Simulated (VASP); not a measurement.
YbNi2:

```
Yb Ni
1.0
     0.00000    3.54950    3.54950
     3.54950    0.00000    3.54950
     3.54950    3.54950    0.00000
Yb Ni
2 4
Direct
  0.75000 0.75000 0.75000
  0.50000 0.50000 0.50000
  0.12500 0.62500 0.12500
  0.12500 0.12500 0.62500
  0.62500 0.12500 0.12500
  0.12500 0.12500 0.12500
```

* Program: VASP 6.6.1
* Task: relaxation of cell and atoms
* Functional: PBE
* Potentials or basis: VASP PAW PBE potentials, release 64 (Yb_2, Ni), 4f in core
* Cutoff: 600 eV
* k mesh: 7 × 7 × 7
* Occupations: fermi-dirac, width 0.05 eV
* Spin: collinear spin, ferromagnetic start
* Starting moments: [1.0, 1.0, 1.0, 1.0, 1.0, 1.0] μB

At the start: pressure -2.1 GPa; volume 14.91 Å³/atom.

Q: How do energy, volume and symmetry change on relaxing?

A: Over 3 steps the energy falls by 2.2 meV/atom and the volume is 14.58 Å³/atom (-2.2 %); space group Fd-3m (No. 227, to 0.05 Å); moment 0.00 μB per cell.

Step by step:
| step | energy change (eV) | largest force (eV/Å) | pressure (GPa) | volume (Å³) |
| --- | --- | --- | --- | --- |
| 1 | 0.0000 | 0.0000 | -2.08 | 89.44 |
| 2 | -0.0121 | 0.0000 | 0.66 | 86.96 |
| 3 | -0.0130 | 0.0000 | -0.06 | 87.49 |

Final structure:
```yaml
crystal:
  lattice:
    - [0.00000, 3.52351, 3.52351]
    - [3.52351, 0.00000, 3.52351]
    - [3.52351, 3.52351, 0.00000]
  atoms:
    - { symbol: Yb, position: [0.75000, 0.75000, 0.75000] }
    - { symbol: Yb, position: [0.50000, 0.50000, 0.50000] }
    - { symbol: Ni, position: [0.12500, 0.62500, 0.12500] }
    - { symbol: Ni, position: [0.12500, 0.12500, 0.62500] }
    - { symbol: Ni, position: [0.62500, 0.12500, 0.12500] }
    - { symbol: Ni, position: [0.12500, 0.12500, 0.12500] }
```

Timing: the PBE cell relaxation behind this (6 atoms in its input) took 3.8 min on one MPI rank of Intel Xeon 6975P-C (Granite Rapids). Launch command: `mpirun -np 1 vasp_std > vasp.out`. The host was shared with other jobs.
